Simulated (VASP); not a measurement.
# LiVO2 (R-3m) in VASP: reference runs

Reference runs on LiVO2: the cell as given.

All numbers are computed with VASP 6.6.1; they aren't measurements. Logs are shortened: lines on timing, memory, paths and dates and some standing lists are left out, and cuts for length are marked.

## (1) The structure

It takes space group R-3m (No. 166, trigonal). The conventional cell has a = 2.837 Å, b = 2.837 Å, c = 14.773 Å, α = 90.00°, β = 90.00°, γ = 120.00°. V (site symmetry -3m) is surrounded by 6 O at 1.98 Å. O (site symmetry 3m) is surrounded by 3 V at 1.98 Å and 3 Li at 2.12 Å. Li (site symmetry -3m) is surrounded by 6 O at 2.12 Å.

## (2) Single point, PBE, collinear spin, ferromagnetic start

INCAR reads:

```
SYSTEM = LiVO2
ALGO     = Normal         ! electronic algorithm
EDIFF    = 1E-7           ! SCF threshold, eV
ENCUT    = 520            ! plane-wave cutoff, eV
GGA      = PE             ! functional
ISIF     = 2              ! what is computed and relaxed
ISMEAR   = -1             ! smearing method
ISPIN    = 2              ! spin polarisation
LASPH    = .True.         ! aspherical terms in the spheres
LCHARG   = .False.        ! write CHGCAR
LMAXMIX  = 4              ! l up to which the mixer works
LORBIT   = 11             ! projections on sites
LREAL    = .False.        ! projectors in reciprocal space
LWAVE    = .False.        ! write WAVECAR
MAGMOM   = 2 0 0 0        ! initial moments
NBANDS   = 26             ! bands
NELM     = 120            ! most SCF steps
PREC     = Accurate       ! precision mode
SIGMA    = 0.05           ! smearing width, eV
```

KPOINTS reads:

```
k-points
0
Gamma
  11 11 11
  0 0 0
```

POSCAR reads:

```
LiVO2
1.0
    1.4186500000      0.8190579594      4.9244666667
   -1.4186500000      0.8190579594      4.9244666667
    0.0000000000     -1.6381159188      4.9244666667
V O Li
1 2 1
Direct
    0.5000000000      0.5000000000      0.5000000000
    0.7582000000      0.7582000000      0.7582000000
    0.2418000000      0.2418000000      0.2418000000
    0.0000000000      0.0000000000      0.0000000000
```

Potentials or basis: VASP PAW PBE potentials, release 64 (V_sv, O, Li_sv).

Launch:

```
cat potpaw_PBE.64/V_sv/POTCAR potpaw_PBE.64/O/POTCAR potpaw_PBE.64/Li_sv/POTCAR > POTCAR
mpirun -np 1 vasp_std > vasp.out
```

OUTCAR:

```text
SYSTEM = LiVO2
   EDIFF = 1E-7
   ENCUT = 520
   GGA = PE
   ISIF = 2
   ISMEAR = -1
   ISPIN = 2
   LASPH = .True.
   LORBIT = 11
   LREAL = .False.
   NELM = 120
   PREC = Accurate

 ion  position               nearest neighbor table
   1  0.500  0.500  0.500-   3 1.98   3 1.98   2 1.98   2 1.98   3 1.98   2 1.98
   2  0.758  0.758  0.758-   1 1.98   1 1.98   1 1.98   4 2.12   4 2.12   4 2.12
   3  0.242  0.242  0.242-   1 1.98   1 1.98   1 1.98   4 2.12   4 2.12   4 2.12
   4  0.000  0.000  0.000-   2 2.12   2 2.12   3 2.12   3 2.12   2 2.12   3 2.12

  LATTYP: Found a trigonal (rhomboedric) cell.
 ALAT       =     5.1897780025
 COS(alpha) =     0.8505544600

  Lattice vectors:

 A1 = (   1.4186500000,   0.8190579594,   4.9244666667)
 A2 = (  -1.4186500000,   0.8190579594,   4.9244666667)
 A3 = (   0.0000000000,  -1.6381159188,   4.9244666667)

Analysis of symmetry for initial positions (statically):
=====================================================================
 Subroutine PRICEL returns:
 Original cell was already a primitive cell.

 Routine SETGRP: Setting up the symmetry group for a
 trigonal (rhombohedral) supercell.

 Subroutine GETGRP returns: Found 12 space group operations
 (whereof 12 operations were pure point group operations)
 out of a pool of 12 trial point group operations.

The static configuration has the point symmetry D_3d.

Analysis of symmetry for dynamics (positions and initial velocities):
=====================================================================
 Subroutine PRICEL returns:
 Original cell was already a primitive cell.

 Routine SETGRP: Setting up the symmetry group for a
 trigonal (rhombohedral) supercell.

 Subroutine GETGRP returns: Found 12 space group operations
 (whereof 12 operations were pure point group operations)
 out of a pool of 12 trial point group operations.

The dynamic configuration has the point symmetry D_3d.

Analysis of structural, dynamic, and magnetic symmetry:
=====================================================================
 Subroutine PRICEL returns:
 Original cell was already a primitive cell.

 Routine SETGRP: Setting up the symmetry group for a
 trigonal (rhombohedral) supercell.

 Subroutine GETGRP returns: Found 12 space group operations
 (whereof 12 operations were pure point group operations)
 out of a pool of 12 trial point group operations.

The overall configuration has the point symmetry D_3d.

 Subroutine INISYM returns: Found 12 space group operations
 (whereof 12 operations are pure point group operations),
 and found     1 'primitive' translations

----------------------------------------------------------------------------------------

                                     Primitive cell

  volume of cell :      34.3321

  direct lattice vectors                    reciprocal lattice vectors
     1.418650000  0.819057959  4.924466667     0.352447750  0.203485803  0.067689225
    -1.418650000  0.819057959  4.924466667    -0.352447750  0.203485803  0.067689225
     0.000000000 -1.638115919  4.924466667     0.000000000 -0.406971606  0.067689225

  length of vectors
     5.189778002  5.189778002  5.189778002     0.412562383  0.412562383  0.412562383

  position of ions in fractional coordinates (direct lattice)
     0.500000000  0.500000000  0.500000000
     0.758200000  0.758200000  0.758200000
     0.241800000  0.241800000  0.241800000
     0.000000000  0.000000000  0.000000000

  ion indices of the primitive-cell ions
   primitive index   ion index
                 1           1
                 2           2
                 3           3
                 4           4

----------------------------------------------------------------------------------------

 KPOINTS: k-points

Automatic generation of k-mesh.
 Grid dimensions read from file:
 generate k-points for:   11   11   11

 Generating k-lattice:

  Cartesian coordinates                     Fractional coordinates (reciprocal lattice)
     0.032040705  0.018498709  0.006153566     0.090909091 -0.000000000  0.000000000
    -0.032040705  0.018498709  0.006153566    -0.000000000  0.090909091  0.000000000
     0.000000000 -0.036997419  0.006153566     0.000000000  0.000000000  0.090909091

  Length of vectors
     0.037505671  0.037505671  0.037505671

  Shift w.r.t. Gamma in fractional coordinates (k-lattice)
     0.000000000  0.000000000  0.000000000

 Subroutine IBZKPT returns following result:
 ===========================================

 Found    146 irreducible k-points:

 Following reciprocal coordinates:
            Coordinates               Weight
  0.000000  0.000000  0.000000      1.000000
  0.090909 -0.000000  0.000000      6.000000
  0.181818 -0.000000  0.000000      6.000000
  0.272727  0.000000  0.000000      6.000000
  0.363636 -0.000000  0.000000      6.000000
  0.454545 -0.000000  0.000000      6.000000
[... 16 lines left out ...]
 -0.272727  0.181818 -0.000000     12.000000
 -0.181818  0.181818  0.000000      6.000000
 [... further k-points ...]
   k-points           NKPTS =    146   k-points in BZ     NKDIM =    146   number of bands    NBANDS=     26
   number of dos      NEDOS =    301   number of ions     NIONS =      4
   total plane-waves  NPLWV =  64000
   dimension x,y,z NGX =    40 NGY =   40 NGZ =   40
   dimension x,y,z NGXF=    80 NGYF=   80 NGZF=   80
   ions per type =               1   2   1
   NGX,Y,Z   is equivalent  to a cutoff of  12.81, 12.81, 12.81 a.u.
   NGXF,Y,Z  is equivalent  to a cutoff of  25.63, 25.63, 25.63 a.u.
 SYSTEM =  LiVO2
   PREC   = accura    normal or accurate (medium, high low for compatibility)
   ISTART =      0    job   : 0-new  1-cont  2-samecut
   ICHARG =      2    charge: 1-file 2-atom 10-const
   ISPIN  =      2    spin polarized calculation?
   LNONCOLLINEAR =      F non collinear calculations
   LSORBIT =      F    spin-orbit coupling
   LASPH  =      T    aspherical Exc in radial PAW
   ENCUT  =  520.0 eV  38.22 Ry    6.18 a.u.   9.65  9.65  9.65*2*pi/ulx,y,z
   NELM   =    120;   NELMIN=  2; NELMDL= -5     # of ELM steps
   EDIFF  = 0.1E-06   stopping-criterion for ELM
   LREAL  =      F    real-space projection
   EDIFFG = 0.1E-05   stopping-criterion for IOM
   NSW    =      0    number of steps for IOM
   IBRION =     -1    ionic relax: 0-MD 1-quasi-New 2-CG
   NFREE  =      0    steps in history (QN), initial steepest desc. (CG)
   ISIF   =      2    stress and relaxation
   ISYM   =      2    0-nonsym 1-usesym 2-fastsym
   POTIM  = 0.5000    time-step for ionic-motion
   TEBEG  =    0.0;   TEEND  =   0.0 temperature during run
   PSTRESS=    0.0 pullay stress
   NELECT =      28.0000    total number of electrons
   NUPDOWN=      -1.0000    fix difference up-down
   EMIN   =  10.00;   EMAX   =-10.00  energy-range for DOS
   EFERMI =   0.00;   METHOD = LEGACY
   ISMEAR =    -1;   SIGMA  =   0.05  broadening in eV -4-tet -1-fermi 0-gaus
   EFERMI_NEDOS =   21; number of points for ismear=-14 and -15
   IALGO  =     38    algorithm
   IMIX   =      4    mixing-type and parameters
     AMIX     =   0.40;   BMIX     =  1.00
     AMIX_MAG =   1.60;   BMIX_MAG =  1.00
  volume/ion in A,a.u.               =       8.58        57.92
  Fermi-wavevector in a.u.,A,eV,Ry     =   1.529540  2.890411 31.830713  2.339491
  Thomas-Fermi vector in A             =   2.637147
   LORBIT       =     11    0 simple, 1 ext, 2 COOP (PROOUT), +10 PAW based schemes
   GGA     = PE    functional components
   LHFCALC =     F    Hartree Fock is set to
   AEXX    =    0.0000 exact exchange contribution
   IVDW    =     0    specifies the selected vdW correction
   LEPSILON=     F    determine dielectric tensor
   LRPA    =     F    only Hartree local field effects (RPA)
 spin polarized calculation
  energy-cutoff  :      520.00
  volume of cell :       34.33
 maximum number of plane-waves:       937
   NGX = 19   NGY = 19   NGZ = 19

 number of electron      28.0000000 magnetization       1.3690913

 Free energy of the ion-electron system (eV)
  ---------------------------------------------------
  ext. energy  EPLUGINS =         0.00000000
  ---------------------------------------------------
  free energy    TOTEN  =       -29.64202211 eV

  energy without entropy =      -29.62351021  energy(sigma->0) =      -29.63276616

 E-fermi :   8.1950     XC(G=0): -11.7596

 val. band max:        8.1925028914   @ k =   0.4545   0.3636   0.0909
 cond. band min:       8.1951858077   @ k =   0.3636   0.3636   0.3636
 fundamental gap:      0.0026829163
 Fermi energy:         8.1949966589

 spin component 1

 k-point     1 :       0.0000    0.0000    0.0000
  band No.  band energies     occupation
      1     -57.7889      1.00000
      2     -38.2058      1.00000
      3     -31.6400      1.00000
      4     -31.4786      1.00000
      5     -31.4786      1.00000
      6     -13.0253      1.00000
[... 18 lines left out ...]
     25      26.9127      0.00000
     26      27.7069      0.00000
[... 644 lines left out ...]
      4     -31.5913      1.00000
      5     -31.5551      1.00000
      6     -12.0854      1.00000
[... 18 lines left out ...]
     25      23.8484      0.00000
     26      24.4340      0.00000

 [... further k-points ...]

 spin component 2

 k-point     1 :       0.0000    0.0000    0.0000
  band No.  band energies     occupation
      1     -56.5511      1.00000
      2     -38.2060      1.00000
      3     -30.4982      1.00000
      4     -30.2181      1.00000
      5     -30.2181      1.00000
      6     -12.9247      1.00000
[... 18 lines left out ...]
     25      27.2152      0.00000
     26      27.9683      0.00000
[... 644 lines left out ...]
      4     -30.4108      1.00000
      5     -30.3308      1.00000
      6     -11.9885      1.00000
[... 18 lines left out ...]
     25      24.3725      0.00000
     26      24.8928      0.00000

 [... further k-points ...]

------------------------ aborting loop because EDIFF is reached ----------------------------------------

  FORCE on cell =-STRESS in cart. coord.  units (eV):
  Direction    XX          YY          ZZ          XY          YZ          ZX
  --------------------------------------------------------------------------------------
  -------------------------------------------------------------------------------------
  Total        2.0851641      2.0851641      2.6578190      0.0000000      0.0000000      0.0000000
  in kB       97.3084299     97.3084299    124.0325395      0.0000000      0.0000000      0.0000000
  external PRESSURE =     106.2164664 kB  Pullay stress =       0.0000000 kB

 VOLUME and BASIS-vectors are now :
 -----------------------------------------------------------------------------
  energy-cutoff  :      520.00
  volume of cell :       34.33
      direct lattice vectors                 reciprocal lattice vectors
     1.418650000  0.819057959  4.924466667     0.352447750  0.203485803  0.067689225
    -1.418650000  0.819057959  4.924466667    -0.352447750  0.203485803  0.067689225
     0.000000000 -1.638115919  4.924466667     0.000000000 -0.406971606  0.067689225

 POSITION                                       TOTAL-FORCE (eV/Angst)
 -----------------------------------------------------------------------------------
      0.00000      0.00000      7.38670         0.000000     -0.000000      0.000000
      0.00000      0.00000     11.20119         0.000000      0.000000     -1.502725
      0.00000      0.00000      3.57221         0.000000     -0.000000      1.502725
      0.00000      0.00000      0.00000         0.000000      0.000000      0.000000
 -----------------------------------------------------------------------------------
    total drift:                               -0.000000      0.000000     -0.000000

  FREE ENERGIE OF THE ION-ELECTRON SYSTEM (eV)
  ---------------------------------------------------
  free  energy   TOTEN  =       -29.6420221058 eV

  energy  without entropy=      -29.6235102123  energy(sigma->0) =      -29.63276616

 total charge

# of ion       s       p       d       tot
------------------------------------------
    1        2.254   6.294   3.114  11.663
    2        1.557   3.522   0.000   5.079
    3        1.557   3.522   0.000   5.079
    4        2.016   0.048   0.000   2.064
--------------------------------------------------
tot          7.384  13.386   3.114  23.885

 magnetization (x)

# of ion       s       p       d       tot
------------------------------------------
    1        0.010   0.010   1.193   1.213
    2       -0.000   0.028   0.000   0.028
    3       -0.000   0.028   0.000   0.028
    4        0.000  -0.000   0.000  -0.000
--------------------------------------------------
tot          0.010   0.066   1.193   1.269
```

Wall time 7.8 min (1 thread of Intel Xeon Platinum 8559C (Emerald Rapids), shared host); peak memory 0.42 GiB.

What came out:

* Free energy: -29.6420 eV
* Largest force: 1.503 eV/Å
* Band gap on the k mesh: none (metal or under the smearing width)
* Net moment: 1.37 μB per cell
* Site moments: V +1.21; O +0.03; Li -0.00 μB
* Valence electrons inside the program's atomic spheres: V 11.66; O 5.08; Li 2.06

Forces in eV/Å, atoms in the order of the input:
```
V    0.000  0.000  0.000
O    0.000  0.000 -1.503
O    0.000  0.000  1.503
Li   0.000  0.000  0.000
```

Levels at points of the mesh, in eV from the Fermi level:
Spin up:
| k point | band 13 | band 14 | band 15 | band 16 | band 17 | band 18 |
| --- | --- | --- | --- | --- | --- | --- |
| (0.00, 0.00, 0.00) | -3.66 | -1.05 | -1.05 | -0.15 | 2.58 | 2.58 |
Spin down:
| k point | band 11 | band 12 | band 13 | band 14 | band 15 | band 16 |
| --- | --- | --- | --- | --- | --- | --- |
| (0.00, 0.00, 0.00) | -4.13 | -3.59 | -3.59 | 0.45 | 0.45 | 0.90 |

Caveat: the cutoff is under 1.25 times the usual one of these potentials, so pressure, stress and relaxed cells hold a basis-set (Pulay) error; semilocal functionals often make such compounds metallic where correlation or magnetic order opens a gap, which also shifts bond lengths; forces of over 1 eV/Å show positions far from the minimum, so gaps and moduli don't describe the material at rest.
